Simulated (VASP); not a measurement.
# MgB2C2 (Pnnm) in VASP: single point with PBEsol

Aim: the single point of MgB2C2 with PBEsol.

All numbers are computed with VASP 6.6.1; they aren't measurements. Logs are shortened: lines on timing, memory, paths and dates and some standing lists are left out, and cuts for length are marked.

## Step 1: The cell of the first run

Symmetry: Pnnm, No. 58, orthorhombic system. The conventional cell has a = 4.615 Å, b = 7.179 Å, c = 2.765 Å, α = 90.00°, β = 90.00°, γ = 90.00°. Within 3.1 Å of Mg (site symmetry 2/m) lie 6 C at 2.32 to 2.40 Å and 6 B at 2.42 to 2.44 Å and 2 Mg at 2.77 Å. B (site symmetry m) has 3 C at 1.57 to 1.59 Å within 2.1 Å. Within 2.1 Å of C (site symmetry m) lie 3 B at 1.57 to 1.59 Å.

## Step 2: Single point, PBEsol

Input file INCAR:

```
PREC = Accurate
ENCUT = 600
EDIFF = 1E-6
ISMEAR = 0
SIGMA = 0.01
LREAL = False
LASPH = True
NELM = 120
ALGO = Normal
ISIF = 2
LWAVE = False
LCHARG = True
GGA = PS
LELF = True
LVHAR = True
NBANDS = 27
GGA_COMPAT = False
```

Input file KPOINTS:

```
Automatic mesh
0
Gamma
  4 3 6
```

Input file POSCAR:

```
MgB2C2
1.0
    4.6147740000      0.0000000000      0.0000000000
    0.0000000000      7.1788710000      0.0000000000
    0.0000000000      0.0000000000      2.7652960000
Mg B C
2 4 4
Direct
    0.5000000000      0.5000000000      0.5000000000
    0.0000000000      0.0000000000      0.0000000000
    0.8834510000      0.7296260000      0.5000000000
    0.1165490000      0.2703740000      0.5000000000
    0.6165490000      0.2296260000      0.0000000000
    0.3834510000      0.7703740000      0.0000000000
    0.7854760000      0.2203400000      0.5000000000
    0.2145240000      0.7796600000      0.5000000000
    0.7145240000      0.7203400000      0.0000000000
    0.2854760000      0.2796600000      0.0000000000
```

Potentials or basis: VASP PAW PBE potentials, release 64 (Mg, B, C).

Command:

```bash
$ cat potpaw_PBE.64/Mg/POTCAR potpaw_PBE.64/B/POTCAR potpaw_PBE.64/C/POTCAR > POTCAR
$ mpirun -np 1 vasp_std > vasp.out
```

OUTCAR:

```text
PREC = Accurate
   ENCUT = 600
   EDIFF = 1E-6
   ISMEAR = 0
   LREAL = False
   LASPH = True
   NELM = 120
   ISIF = 2
   GGA = PS

 ion  position               nearest neighbor table
   1  0.500  0.500  0.500-   9 2.32  10 2.32   9 2.32  10 2.32   7 2.40   8 2.40   3 2.42   4 2.42
                             5 2.44   6 2.44   5 2.44   6 2.44
   2  0.000  0.000  0.000-   7 2.32   8 2.32   7 2.32   8 2.32   9 2.40  10 2.40   5 2.42   6 2.42
                             3 2.44   4 2.44   3 2.44   4 2.44
   3  0.883  0.730  0.500-   8 1.57   9 1.59   9 1.59   1 2.42   2 2.44   2 2.44
   4  0.117  0.270  0.500-   7 1.57  10 1.59  10 1.59   1 2.42   2 2.44   2 2.44
   5  0.617  0.230  0.000-  10 1.57   7 1.59   7 1.59   2 2.42   1 2.44   1 2.44
   6  0.383  0.770  0.000-   9 1.57   8 1.59   8 1.59   2 2.42   1 2.44   1 2.44
   7  0.785  0.220  0.500-   4 1.57   5 1.59   5 1.59   2 2.32   2 2.32   1 2.40
   8  0.215  0.780  0.500-   3 1.57   6 1.59   6 1.59   2 2.32   2 2.32   1 2.40
   9  0.715  0.720  0.000-   6 1.57   3 1.59   3 1.59   1 2.32   1 2.32   2 2.40
  10  0.285  0.280  0.000-   5 1.57   4 1.59   4 1.59   1 2.32   1 2.32   2 2.40

  LATTYP: Found a simple orthorhombic cell.
 ALAT       =     2.7652960000
 B/A-ratio  =     1.6688173707
 C/A-ratio  =     2.5960587944

  Lattice vectors:

 A1 = (   0.0000000000,   0.0000000000,   2.7652960000)
 A2 = (   4.6147740000,   0.0000000000,   0.0000000000)
 A3 = (   0.0000000000,   7.1788710000,   0.0000000000)

Analysis of symmetry for initial positions (statically):
=====================================================================
 Subroutine PRICEL returns:
 Original cell was already a primitive cell.

 Routine SETGRP: Setting up the symmetry group for a
 simple orthorhombic supercell.

 Subroutine GETGRP returns: Found  8 space group operations
 (whereof  4 operations were pure point group operations)
 out of a pool of  8 trial point group operations.

The static configuration has the point symmetry C_2h.
 The point group associated with its full space group is D_2h.

Analysis of symmetry for dynamics (positions and initial velocities):
=====================================================================
 Subroutine PRICEL returns:
 Original cell was already a primitive cell.

 Routine SETGRP: Setting up the symmetry group for a
 simple orthorhombic supercell.

 Subroutine GETGRP returns: Found  8 space group operations
 (whereof  4 operations were pure point group operations)
 out of a pool of  8 trial point group operations.

The dynamic configuration has the point symmetry C_2h.
 The point group associated with its full space group is D_2h.

 Subroutine INISYM returns: Found  8 space group operations
 (whereof  4 operations are pure point group operations),
 and found     1 'primitive' translations

----------------------------------------------------------------------------------------

                                     Primitive cell

  volume of cell :      91.6111

  direct lattice vectors                    reciprocal lattice vectors
     4.614774000  0.000000000  0.000000000     0.216695335  0.000000000  0.000000000
     0.000000000  7.178871000  0.000000000     0.000000000  0.139297670  0.000000000
     0.000000000  0.000000000  2.765296000     0.000000000  0.000000000  0.361624940

  length of vectors
     4.614774000  7.178871000  2.765296000     0.216695335  0.139297670  0.361624940

  position of ions in fractional coordinates (direct lattice)
     0.500000000  0.500000000  0.500000000
     0.000000000  0.000000000  0.000000000
     0.883451000  0.729626000  0.500000000
     0.116549000  0.270374000  0.500000000
     0.616549000  0.229626000  0.000000000
     0.383451000  0.770374000  0.000000000
     0.785476000  0.220340000  0.500000000
     0.214524000  0.779660000  0.500000000
     0.714524000  0.720340000  0.000000000
     0.285476000  0.279660000  0.000000000

  ion indices of the primitive-cell ions
   primitive index   ion index
                 1           1
                 2           2
                 3           3
                 4           4
                 5           5
                 6           6
                 7           7
                 8           8
                 9           9
                10          10

----------------------------------------------------------------------------------------

 KPOINTS: Automatic mesh

Automatic generation of k-mesh.
 Grid dimensions read from file:
 generate k-points for:    4    3    6

 Generating k-lattice:

  Cartesian coordinates                     Fractional coordinates (reciprocal lattice)
     0.054173834  0.000000000  0.000000000     0.250000000  0.000000000  0.000000000
     0.000000000  0.046432557  0.000000000     0.000000000  0.333333333  0.000000000
     0.000000000  0.000000000  0.060270823     0.000000000  0.000000000  0.166666667

  Length of vectors
     0.054173834  0.046432557  0.060270823

  Shift w.r.t. Gamma in fractional coordinates (k-lattice)
     0.000000000  0.000000000  0.000000000

 Subroutine IBZKPT returns following result:
 ===========================================

 Found     24 irreducible k-points:

 Following reciprocal coordinates:
            Coordinates               Weight
  0.000000  0.000000  0.000000      1.000000
  0.250000  0.000000  0.000000      2.000000
  0.500000  0.000000  0.000000      1.000000
  0.000000  0.333333  0.000000      2.000000
  0.250000  0.333333  0.000000      4.000000
  0.500000  0.333333  0.000000      2.000000
[... 16 lines left out ...]
  0.250000  0.333333  0.500000      4.000000
  0.500000  0.333333  0.500000      2.000000
   k-points           NKPTS =     24   k-points in BZ     NKDIM =     24   number of bands    NBANDS=     27
   number of dos      NEDOS =    301   number of ions     NIONS =     10
   total plane-waves  NPLWV =  57600
   dimension x,y,z NGX =    40 NGY =   60 NGZ =   24
   dimension x,y,z NGXF=    80 NGYF=  120 NGZF=   48
   ions per type =               2   4   4
   NGX,Y,Z   is equivalent  to a cutoff of  14.41, 13.89, 14.43 a.u.
   NGXF,Y,Z  is equivalent  to a cutoff of  28.82, 27.79, 28.86 a.u.
 SYSTEM =  unknown system
   PREC   = accura    normal or accurate (medium, high low for compatibility)
   ISTART =      0    job   : 0-new  1-cont  2-samecut
   ICHARG =      2    charge: 1-file 2-atom 10-const
   ISPIN  =      1    spin polarized calculation?
   LNONCOLLINEAR =      F non collinear calculations
   LSORBIT =      F    spin-orbit coupling
   LASPH  =      T    aspherical Exc in radial PAW
   ENCUT  =  600.0 eV  44.10 Ry    6.64 a.u.   9.22 14.34  5.52*2*pi/ulx,y,z
   NELM   =    120;   NELMIN=  2; NELMDL= -5     # of ELM steps
   EDIFF  = 0.1E-05   stopping-criterion for ELM
   LREAL  =      F    real-space projection
   EDIFFG = 0.1E-04   stopping-criterion for IOM
   NSW    =      0    number of steps for IOM
   IBRION =     -1    ionic relax: 0-MD 1-quasi-New 2-CG
   NFREE  =      0    steps in history (QN), initial steepest desc. (CG)
   ISIF   =      2    stress and relaxation
   ISYM   =      2    0-nonsym 1-usesym 2-fastsym
   POTIM  = 0.5000    time-step for ionic-motion
   TEBEG  =    0.0;   TEEND  =   0.0 temperature during run
   PSTRESS=    0.0 pullay stress
   NELECT =      32.0000    total number of electrons
   NUPDOWN=      -1.0000    fix difference up-down
   EMIN   =  10.00;   EMAX   =-10.00  energy-range for DOS
   EFERMI =   0.00;   METHOD = LEGACY
   ISMEAR =     0;   SIGMA  =   0.01  broadening in eV -4-tet -1-fermi 0-gaus
   EFERMI_NEDOS =   21; number of points for ismear=-14 and -15
   IALGO  =     38    algorithm
   IMIX   =      4    mixing-type and parameters
     AMIX     =   0.40;   BMIX     =  1.00
     AMIX_MAG =   1.60;   BMIX_MAG =  1.00
  volume/ion in A,a.u.               =       9.16        61.82
  Fermi-wavevector in a.u.,A,eV,Ry     =   1.152945  2.178751 18.085996  1.329283
  Thomas-Fermi vector in A             =   2.289593
   LORBIT       =      0    0 simple, 1 ext, 2 COOP (PROOUT), +10 PAW based schemes
   GGA     = PS    functional components
   LHFCALC =     F    Hartree Fock is set to
   AEXX    =    0.0000 exact exchange contribution
   IVDW    =     0    specifies the selected vdW correction
   LEPSILON=     F    determine dielectric tensor
   LRPA    =     F    only Hartree local field effects (RPA)
 non-spin polarized calculation
 Gauss-broadening in eV      SIGMA  =   0.01
  energy-cutoff  :      600.00
  volume of cell :       91.61
 maximum number of plane-waves:      3080
 NGX is ok and might be reduce to    40
   NGX = 19   NGY = 29   NGZ = 11

 number of electron      32.0000003 magnetization

 Free energy of the ion-electron system (eV)
  ---------------------------------------------------
  ext. energy  EPLUGINS =         0.00000000
  ---------------------------------------------------
  free energy    TOTEN  =       -71.63733514 eV

  energy without entropy =      -71.63733514  energy(sigma->0) =      -71.63733514

 E-fermi :   4.8299     XC(G=0): -10.8512

 val. band max:        4.7397143637   @ k =   0.0000   0.0000   0.0000
 cond. band min:       6.0748664011   @ k =   0.0000   0.3333   0.3333
 fundamental gap:      1.3351520374
 Fermi energy:         4.8298650002

 k-point     1 :       0.0000    0.0000    0.0000
  band No.  band energies     occupation
      1     -10.3021      2.00000
      2      -9.6931      2.00000
      3      -6.2568      2.00000
      4      -6.2247      2.00000
      5      -3.7367      2.00000
      6      -3.3379      2.00000
[... 19 lines left out ...]
     26      13.3196      0.00000
     27      13.6936      0.00000

 k-point     2 :       0.2500    0.0000    0.0000
  band No.  band energies     occupation
      1      -9.9793      2.00000
      2      -9.3892      2.00000
      3      -7.5553      2.00000
      4      -7.1445      2.00000
      5      -2.8384      2.00000
      6      -2.0184      2.00000
[... 19 lines left out ...]
     26      13.8006      0.00000
     27      14.4298      0.00000

 k-point     3 :       0.5000    0.0000    0.0000
  band No.  band energies     occupation
      1      -9.0306      2.00000
      2      -9.0306      2.00000
      3      -8.4989      2.00000
      4      -8.4989      2.00000
      5      -1.5914      2.00000
      6      -1.5914      2.00000
[... 19 lines left out ...]
     26      13.0054      0.00000
     27      14.8148      0.00000

 k-point     4 :       0.0000    0.3333    0.0000
  band No.  band energies     occupation
      1     -10.1693      2.00000
      2      -9.8680      2.00000
      3      -6.2296      2.00000
      4      -6.2077      2.00000
      5      -3.6495      2.00000
      6      -3.4505      2.00000
[... 19 lines left out ...]
     26      13.5469      0.00000
     27      13.8010      0.00000
[... 516 lines left out ...]
      4      -6.6167      2.00000
      5      -1.9919      2.00000
      6      -1.9919      2.00000
[... 19 lines left out ...]
     26      13.8404      0.00000
     27      14.5747      0.00000

 k-point    23 :       0.2500    0.3333    0.5000
  band No.  band energies     occupation
      1      -6.6340      2.00000
      2      -6.6061      2.00000
      3      -6.4659      2.00000
      4      -6.4333      2.00000
      5      -3.1333      2.00000
      6      -3.0674      2.00000
[... 19 lines left out ...]
     26      14.1033      0.00000
     27      14.5009      0.00000

 k-point    24 :       0.5000    0.3333    0.5000
  band No.  band energies     occupation
      1      -6.3496      2.00000
      2      -6.3496      2.00000
      3      -6.2513      2.00000
      4      -6.2513      2.00000
      5      -3.8115      2.00000
      6      -3.8115      2.00000
[... 19 lines left out ...]
     26      13.3565      0.00000
     27      14.0047      0.00000

------------------------ aborting loop because EDIFF is reached ----------------------------------------

  FORCE on cell =-STRESS in cart. coord.  units (eV):
  Direction    XX          YY          ZZ          XY          YZ          ZX
  --------------------------------------------------------------------------------------
  -------------------------------------------------------------------------------------
  Total        0.2275044     -0.1998737      0.1564413     -0.0000000      0.0000000      0.0000000
  in kB        3.9788001     -3.4955709      2.7359850     -0.0000000      0.0000000      0.0000000
  external PRESSURE =       1.0730714 kB  Pullay stress =       0.0000000 kB

 VOLUME and BASIS-vectors are now :
 -----------------------------------------------------------------------------
  energy-cutoff  :      600.00
  volume of cell :       91.61
      direct lattice vectors                 reciprocal lattice vectors
     4.614774000  0.000000000  0.000000000     0.216695335  0.000000000  0.000000000
     0.000000000  7.178871000  0.000000000     0.000000000  0.139297670  0.000000000
     0.000000000  0.000000000  2.765296000     0.000000000  0.000000000  0.361624940

 POSITION                                       TOTAL-FORCE (eV/Angst)
 -----------------------------------------------------------------------------------
      2.30739      3.58944      1.38265         0.000000     -0.000000      0.000000
      0.00000      0.00000      0.00000         0.000000     -0.000000      0.000000
      4.07693      5.23789      1.38265        -0.062172     -0.017439     -0.000000
      0.53785      1.94098      1.38265         0.062172      0.017439      0.000000
      2.84523      1.64846      0.00000         0.062172     -0.017439      0.000000
      1.76954      5.53042      0.00000        -0.062172      0.017439     -0.000000
      3.62479      1.58179      1.38265        -0.073115      0.023885      0.000000
      0.98998      5.59708      1.38265         0.073115     -0.023885      0.000000
      3.29737      5.17123      0.00000         0.073115      0.023885      0.000000
      1.31741      2.00764      0.00000        -0.073115     -0.023885      0.000000
 -----------------------------------------------------------------------------------
    total drift:                               -0.000000     -0.000000      0.000000

  FREE ENERGIE OF THE ION-ELECTRON SYSTEM (eV)
  ---------------------------------------------------
  free  energy   TOTEN  =       -71.6373351397 eV

  energy  without entropy=      -71.6373351397  energy(sigma->0) =      -71.63733514
```

It took 39 s on 1 thread of Intel Xeon 8481C, shared host; peak memory 0.26 GiB.

What came out:

* Free energy: -71.6373 eV
* Pressure: 0.1 GPa
* Largest force: 0.077 eV/Å
* Band gap on the k mesh: 1.34 eV (least direct gap 1.74 eV)

Forces in eV/Å, atoms in the order of the input:
```
Mg   0.000  0.000  0.000
Mg   0.000  0.000  0.000
B   -0.062 -0.017  0.000
B    0.062  0.017  0.000
B    0.062 -0.017  0.000
B   -0.062  0.017  0.000
C   -0.073  0.024  0.000
C    0.073 -0.024  0.000
C    0.073  0.024  0.000
C   -0.073 -0.024  0.000
```

Levels at points of the mesh, in eV from the valence-band top:
```csv
k point,band 12,band 13,band 14,band 15,band 16,band 17,band 18,band 19,band 20,band 21
"(0.00, 0.00, 0.00)",-1.67,-1.09,-0.32,-0.24,0.00,1.74,2.42,3.80,5.64,5.71
"(0.50, 0.00, 0.00)",-2.54,-2.12,-2.12,-2.03,-2.03,2.60,2.60,5.51,5.51,7.11
"(0.00, 0.00, 0.50)",-5.09,-3.11,-3.11,-0.99,-0.99,2.30,2.30,3.26,3.26,5.91
"(0.50, 0.00, 0.50)",-3.11,-2.33,-2.33,-1.27,-1.27,1.61,1.61,3.07,3.07,5.86
```

Caveat: the PAW data sets were made with another functional, which shifts forces and pressure a little. A k mesh can miss the band edges.
